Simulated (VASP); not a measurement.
The system is TiOs.

```
Ti Os
1.0
     3.09475    0.00000    0.00000
     0.00000    3.09475    0.00000
     0.00000    0.00000    3.09475
Ti Os
1 1
Direct
  0.50000 0.50000 0.50000
  0.00000 0.00000 0.00000
```

- Program: VASP 6.6.1
- Task: relaxation of cell and atoms
- Functional: PBEsol
- Potentials or basis: VASP PAW PBE potentials, release 64 (Ti_sv, Os)
- Cutoff: 600 eV
- k mesh: 14 × 14 × 14
- Occupations: gaussian, width 0.1 eV
- Spin: no spin polarisation

At the start: pressure -8.0 GPa; volume 14.82 Å³/atom.

**Question.** Where does the relaxation end?

**Answer.** Over 5 steps the energy falls by 12.0 meV/atom and the volume is 14.35 Å³/atom (-3.2 %); space group Pm-3m (No. 221, to 0.05 Å).

The path:
```tsv
step	energy change (eV)	largest force (eV/Å)	pressure (GPa)	volume (Å³)
1	0.0000	0.0000	-8.03	29.64
2	0.1306	0.0000	24.72	26.57
3	-0.0239	0.0000	-0.20	28.74
4	-0.0239	0.0000	-0.08	28.72
5	-0.0239	0.0000	0.05	28.70
```

Final structure:
```yaml
crystal:
  lattice:
    - [3.06170, 0.00000, 0.00000]
    - [0.00000, 3.06170, 0.00000]
    - [0.00000, 0.00000, 3.06170]
  atoms:
    - { symbol: Ti, position: [0.50000, 0.50000, 0.50000] }
    - { symbol: Os, position: [0.00000, 0.00000, 0.00000] }
```

Caveat: the PAW data sets were made with another functional, which shifts forces and pressure a little.

The PBEsol cell relaxation behind this (2 atoms in its input) took 3.1 min of wall time on one MPI rank of Intel Xeon Platinum 8488C (Sapphire Rapids). The command was `mpirun -np 1 vasp_std > vasp.out`. The host was shared, so the time is rough.
